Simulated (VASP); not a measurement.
# TiAu (P4/nmm) in VASP: settings compared, part 2 of 2

VASP 6.6.1. Earlier steps stand in the parts before.

**3. Single point, BLYP+D3(BJ)**

This run uses another cell than the first one, of 16.28 Å³/atom, 1.031 times its volume.

The input, INCAR:

```
AGGAC = 1.0
AGGAX = 1.0
ALDAC = 0.0
ALDAX = 1.0
ALGO = Normal
EDIFF = 1E-7
ENCUT = 520
GGA = B5
ISIF = 2
ISMEAR = 1
IVDW = 12
LASPH = T
LCHARG = F
LREAL = F
LWAVE = F
NBANDS = 31
NELM = 80
PREC = Accurate
SIGMA = 0.1
VDW_A1 = 0.4298
VDW_A2 = 4.2359
VDW_S6 = 1.0
VDW_S8 = 2.6996
```

The input, KPOINTS:

```
k-points
0
Gamma
  6 6 4
```

The input, POSCAR:

```
TiAu
1.0
    3.2793016216      0.0000000000      0.0000000000
    0.0000000000      3.2793016216      0.0000000000
    0.0000000000      0.0000000000      6.0561793721
Ti Au
2 2
Direct
    0.0000000000      0.5000000000      0.8684575829
    0.5000000000      0.0000000000      0.1315424171
    0.0000000000      0.5000000000      0.3563018622
    0.5000000000      0.0000000000      0.6436981378
```

Potentials or basis: VASP PAW PBE potentials, release 64 (Ti_sv, Au).

On the command line:

```sh
> cat potpaw_PBE.64/Ti_sv/POTCAR potpaw_PBE.64/Au/POTCAR > POTCAR
> mpirun -np 1 vasp_std > vasp.out
```

OUTCAR:

```text
EDIFF = 1E-7
   ENCUT = 520
   GGA = B5
   ISIF = 2
   ISMEAR = 1
   IVDW = 12
   LASPH = T
   LREAL = F
   NELM = 80
   PREC = Accurate
 IVDW          = 12

 ion  position               nearest neighbor table
   1  0.000  0.500  0.868-   4 2.69   4 2.69   4 2.69   4 2.69   2 2.81   2 2.81   2 2.81   2 2.81
                             3 2.95   3 3.10
   2  0.500  0.000  0.132-   3 2.69   3 2.69   3 2.69   3 2.69   1 2.81   1 2.81   1 2.81   1 2.81
                             4 2.95   4 3.10
   3  0.000  0.500  0.356-   2 2.69   2 2.69   2 2.69   2 2.69   4 2.90   4 2.90   4 2.90   4 2.90
                             1 2.95   1 3.10
   4  0.500  0.000  0.644-   1 2.69   1 2.69   1 2.69   1 2.69   3 2.90   3 2.90   3 2.90   3 2.90
                             2 2.95   2 3.10

  LATTYP: Found a simple tetragonal cell.
 ALAT       =     3.2793016216
 C/A-ratio  =     1.8467893689

  Lattice vectors:

 A1 = (   3.2793016216,   0.0000000000,   0.0000000000)
 A2 = (   0.0000000000,   3.2793016216,   0.0000000000)
 A3 = (   0.0000000000,   0.0000000000,   6.0561793721)

Analysis of symmetry for initial positions (statically):
=====================================================================
 Subroutine PRICEL returns:
 Original cell was already a primitive cell.

 Routine SETGRP: Setting up the symmetry group for a
 simple tetragonal supercell.

 Subroutine GETGRP returns: Found 16 space group operations
 (whereof  8 operations were pure point group operations)
 out of a pool of 16 trial point group operations.

The static configuration has the point symmetry D_2d.
 The point group associated with its full space group is D_4h.

Analysis of symmetry for dynamics (positions and initial velocities):
=====================================================================
 Subroutine PRICEL returns:
 Original cell was already a primitive cell.

 Routine SETGRP: Setting up the symmetry group for a
 simple tetragonal supercell.

 Subroutine GETGRP returns: Found 16 space group operations
 (whereof  8 operations were pure point group operations)
 out of a pool of 16 trial point group operations.

The dynamic configuration has the point symmetry D_2d.
 The point group associated with its full space group is D_4h.

 Subroutine INISYM returns: Found 16 space group operations
 (whereof  8 operations are pure point group operations),
 and found     1 'primitive' translations

----------------------------------------------------------------------------------------

                                     Primitive cell

  volume of cell :      65.1271

  direct lattice vectors                    reciprocal lattice vectors
     3.279301622  0.000000000  0.000000000     0.304942977  0.000000000  0.000000000
     0.000000000  3.279301622  0.000000000     0.000000000  0.304942977  0.000000000
     0.000000000  0.000000000  6.056179372     0.000000000  0.000000000  0.165120605

  length of vectors
     3.279301622  3.279301622  6.056179372     0.304942977  0.304942977  0.165120605

  position of ions in fractional coordinates (direct lattice)
     0.000000000  0.500000000  0.868457583
     0.500000000  0.000000000  0.131542417
[... 31 lines left out ...]
 Subroutine IBZKPT returns following result:
 ===========================================

 Found     30 irreducible k-points:

 Following reciprocal coordinates:
            Coordinates               Weight
  0.000000  0.000000  0.000000      1.000000
  0.166667  0.000000  0.000000      4.000000
  0.333333  0.000000  0.000000      4.000000
  0.500000  0.000000  0.000000      2.000000
  0.166667  0.166667  0.000000      4.000000
  0.333333  0.166667  0.000000      8.000000
[... 16 lines left out ...]
  0.333333  0.000000  0.500000      4.000000
  0.500000  0.000000  0.500000      2.000000
 [... further k-points ...]
   k-points           NKPTS =     30   k-points in BZ     NKDIM =     30   number of bands    NBANDS=     31
   number of dos      NEDOS =    301   number of ions     NIONS =      4
   total plane-waves  NPLWV =  27648
   dimension x,y,z NGX =    24 NGY =   24 NGZ =   48
   dimension x,y,z NGXF=    48 NGYF=   48 NGZF=   96
   ions per type =               2   2
   NGX,Y,Z   is equivalent  to a cutoff of  12.17, 12.17, 13.18 a.u.
   NGXF,Y,Z  is equivalent  to a cutoff of  24.33, 24.33, 26.35 a.u.
 SYSTEM =  unknown system
   PREC   = accura    normal or accurate (medium, high low for compatibility)
   ISTART =      0    job   : 0-new  1-cont  2-samecut
   ICHARG =      2    charge: 1-file 2-atom 10-const
   ISPIN  =      1    spin polarized calculation?
   LNONCOLLINEAR =      F non collinear calculations
   LSORBIT =      F    spin-orbit coupling
   LASPH  =      T    aspherical Exc in radial PAW
   ENCUT  =  520.0 eV  38.22 Ry    6.18 a.u.   6.10  6.10 11.26*2*pi/ulx,y,z
   NELM   =     80;   NELMIN=  2; NELMDL= -5     # of ELM steps
   EDIFF  = 0.1E-06   stopping-criterion for ELM
   LREAL  =      F    real-space projection
   EDIFFG = 0.1E-05   stopping-criterion for IOM
   NSW    =      0    number of steps for IOM
   IBRION =     -1    ionic relax: 0-MD 1-quasi-New 2-CG
   NFREE  =      0    steps in history (QN), initial steepest desc. (CG)
   ISIF   =      2    stress and relaxation
   ISYM   =      2    0-nonsym 1-usesym 2-fastsym
   POTIM  = 0.5000    time-step for ionic-motion
   TEBEG  =    0.0;   TEEND  =   0.0 temperature during run
   PSTRESS=    0.0 pullay stress
   NELECT =      46.0000    total number of electrons
   NUPDOWN=      -1.0000    fix difference up-down
   EMIN   =  10.00;   EMAX   =-10.00  energy-range for DOS
   EFERMI =   0.00;   METHOD = LEGACY
   ISMEAR =     1;   SIGMA  =   0.10  broadening in eV -4-tet -1-fermi 0-gaus
   EFERMI_NEDOS =   21; number of points for ismear=-14 and -15
   IALGO  =     38    algorithm
   IMIX   =      4    mixing-type and parameters
     AMIX     =   0.40;   BMIX     =  1.00
     AMIX_MAG =   1.60;   BMIX_MAG =  1.00
  volume/ion in A,a.u.               =      16.28       109.87
  Fermi-wavevector in a.u.,A,eV,Ry     =   1.457942  2.755111 28.920480  2.125595
  Thomas-Fermi vector in A             =   2.574685
   LORBIT       =      0    0 simple, 1 ext, 2 COOP (PROOUT), +10 PAW based schemes
   GGA     = B5    functional components
   LHFCALC =     F    Hartree Fock is set to
   AEXX    =    0.0000 exact exchange contribution
   IVDW    =    12    specifies the selected vdW correction
   LEPSILON=     F    determine dielectric tensor
   LRPA    =     F    only Hartree local field effects (RPA)
 non-spin polarized calculation
 Methfessel and Paxton  Order N= 1 SIGMA  =   0.10
  energy-cutoff  :      520.00
  volume of cell :       65.13
 maximum number of plane-waves:      1792
   NGX = 13   NGY = 13   NGZ = 23

 number of electron      46.0000006 magnetization

 Free energy of the ion-electron system (eV)
  ---------------------------------------------------
  ext. energy  EPLUGINS =         0.00000000
  ---------------------------------------------------
  free energy    TOTEN  =       -19.85454420 eV

  energy without entropy =      -19.85398942  energy(sigma->0) =      -19.85435928

 E-fermi :  10.4555     XC(G=0): -11.8060

 val. band max:       10.3381375242   @ k =   0.5000   0.5000   0.0000
 cond. band min:      10.4880357476   @ k =   0.3333   0.3333   0.2500
 fundamental gap:      0.1498982234
 Fermi energy:        10.4555324480

 k-point     1 :       0.0000    0.0000    0.0000
  band No.  band energies     occupation
      1     -46.4676      2.00000
      2     -46.3492      2.00000
      3     -22.9950      2.00000
      4     -22.8752      2.00000
      5     -22.8752      2.00000
      6     -22.7732      2.00000
[... 805 lines left out ...]
     30      13.1284      0.00000
     31      13.2806      0.00000

 [... further k-points ...]

------------------------ aborting loop because EDIFF is reached ----------------------------------------

 Edisp (eV)   -6.22744

 E8    (eV) :    -4.6973

  FORCE on cell =-STRESS in cart. coord.  units (eV):
  Direction    XX          YY          ZZ          XY          YZ          ZX
  --------------------------------------------------------------------------------------
  -------------------------------------------------------------------------------------
  Total       0.22511     0.22511     0.17257     0.00000    -0.00000     0.00000
  in kB       5.53796     5.53796     4.24540     0.00000    -0.00000     0.00000
  external pressure =        5.11 kB  Pullay stress =        0.00 kB

 VOLUME and BASIS-vectors are now :
 -----------------------------------------------------------------------------
  energy-cutoff  :      520.00
  volume of cell :       65.13
      direct lattice vectors                 reciprocal lattice vectors
     3.279301622  0.000000000  0.000000000     0.304942977  0.000000000  0.000000000
     0.000000000  3.279301622  0.000000000     0.000000000  0.304942977  0.000000000
     0.000000000  0.000000000  6.056179372     0.000000000  0.000000000  0.165120605

 POSITION                                       TOTAL-FORCE (eV/Angst)
 -----------------------------------------------------------------------------------
      0.00000      1.63965      5.25953         0.000000      0.000000      0.042162
      1.63965      0.00000      0.79664         0.000000      0.000000     -0.042162
      0.00000      1.63965      2.15783         0.000000      0.000000      0.007023
      1.63965      0.00000      3.89835         0.000000      0.000000     -0.007023
 -----------------------------------------------------------------------------------
    total drift:                                0.000000      0.000000      0.000000

  FREE ENERGIE OF THE ION-ELECTRON SYSTEM (eV)
  ---------------------------------------------------
  free  energy   TOTEN  =       -26.0819797750 eV

  energy  without entropy=      -26.0814249932  energy(sigma->0) =      -26.08179485
```

OSZICAR:

```text
N       E                     dE             d eps       ncg     rms          rms(c)
DAV:   1     0.531174129378E+03    0.53117E+03   -0.23133E+04  1860   0.174E+03
DAV:   2     0.301473897888E+02   -0.50103E+03   -0.47841E+03  1937   0.493E+02
DAV:   3    -0.191159323311E+02   -0.49263E+02   -0.47071E+02  2883   0.135E+02
DAV:   4    -0.233740306774E+02   -0.42581E+01   -0.42244E+01  2521   0.344E+01
DAV:   5    -0.235702028799E+02   -0.19617E+00   -0.19616E+00  2433   0.621E+00    0.168E+01
DAV:   6    -0.200918788425E+02    0.34783E+01   -0.12437E+01  1946   0.260E+01    0.740E+00
DAV:   7    -0.199448749274E+02    0.14700E+00   -0.24129E+00  2605   0.124E+01    0.315E+00
DAV:   8    -0.198619849657E+02    0.82890E-01   -0.41569E-01  2356   0.564E+00    0.225E+00
DAV:   9    -0.198544683946E+02    0.75166E-02   -0.43844E-02  2327   0.199E+00    0.171E-01
DAV:  10    -0.198544027358E+02    0.65659E-04   -0.38779E-03  2370   0.450E-01    0.897E-02
DAV:  11    -0.198545351687E+02   -0.13243E-03   -0.49764E-04  2848   0.161E-01    0.352E-02
DAV:  12    -0.198545428949E+02   -0.77262E-05   -0.34390E-05  2302   0.438E-02    0.202E-02
DAV:  13    -0.198545441281E+02   -0.12332E-05   -0.14032E-05  2295   0.275E-02    0.228E-03
DAV:  14    -0.198545442483E+02   -0.12023E-06   -0.89106E-07  2550   0.784E-03    0.157E-03
DAV:  15    -0.198545442026E+02    0.45728E-07   -0.60361E-08  1189   0.242E-03
   1 F= -.26081980E+02 E0= -.26081795E+02  d E =-.554782E-03
```

stdout:

```text
POSCAR found type information on POSCAR TiAu
 POSCAR found :  2 types and       4 ions
 scaLAPACK will be used
 -----------------------------------------------------------------------------
|                                                                             |
|                                                                             |
|     You enforced a specific xc type in the INCAR file but a different       |
|     I HOPE YOU KNOW WHAT YOU ARE DOING!                                     |
|                                                                             |
 -----------------------------------------------------------------------------

 LDA part: xc-table for (Slater(with rela. corr.)+VWN5), standard interpolation
 POSCAR, INCAR and KPOINTS ok, starting setup
 FFT: planning ... GRIDC
 FFT: planning ... GRID_SOFT
 FFT: planning ... GRID
 WAVECAR not read
 entering main loop
```

Run time: 58 s. Hardware: 1 thread of Intel Xeon 6975P-C, shared host; peak memory 0.21 GiB.

What came out:

| Item | Value |
| --- | --- |
| Free energy | -26.0820 eV |
| Pressure | 0.5 GPa |
| Largest force | 0.042 eV/Å |
| Band gap on the k mesh | zero (band 23 reaches 11.01 eV, above the bottom of band 24 at 9.51 eV) |
| Dispersion energy per atom | -1.557 eV |

Forces on the atoms (eV/Å):
```
Ti   0.000  0.000  0.042
Ti   0.000  0.000 -0.042
Au   0.000  0.000  0.007
Au   0.000  0.000 -0.007
```

Caveat: the PAW data sets were made with another functional, which shifts forces and pressure a little; spin-orbit coupling is left out, which moves the levels of the heavy elements; pairwise dispersion overbinds metals, which lowers pressure and volume.
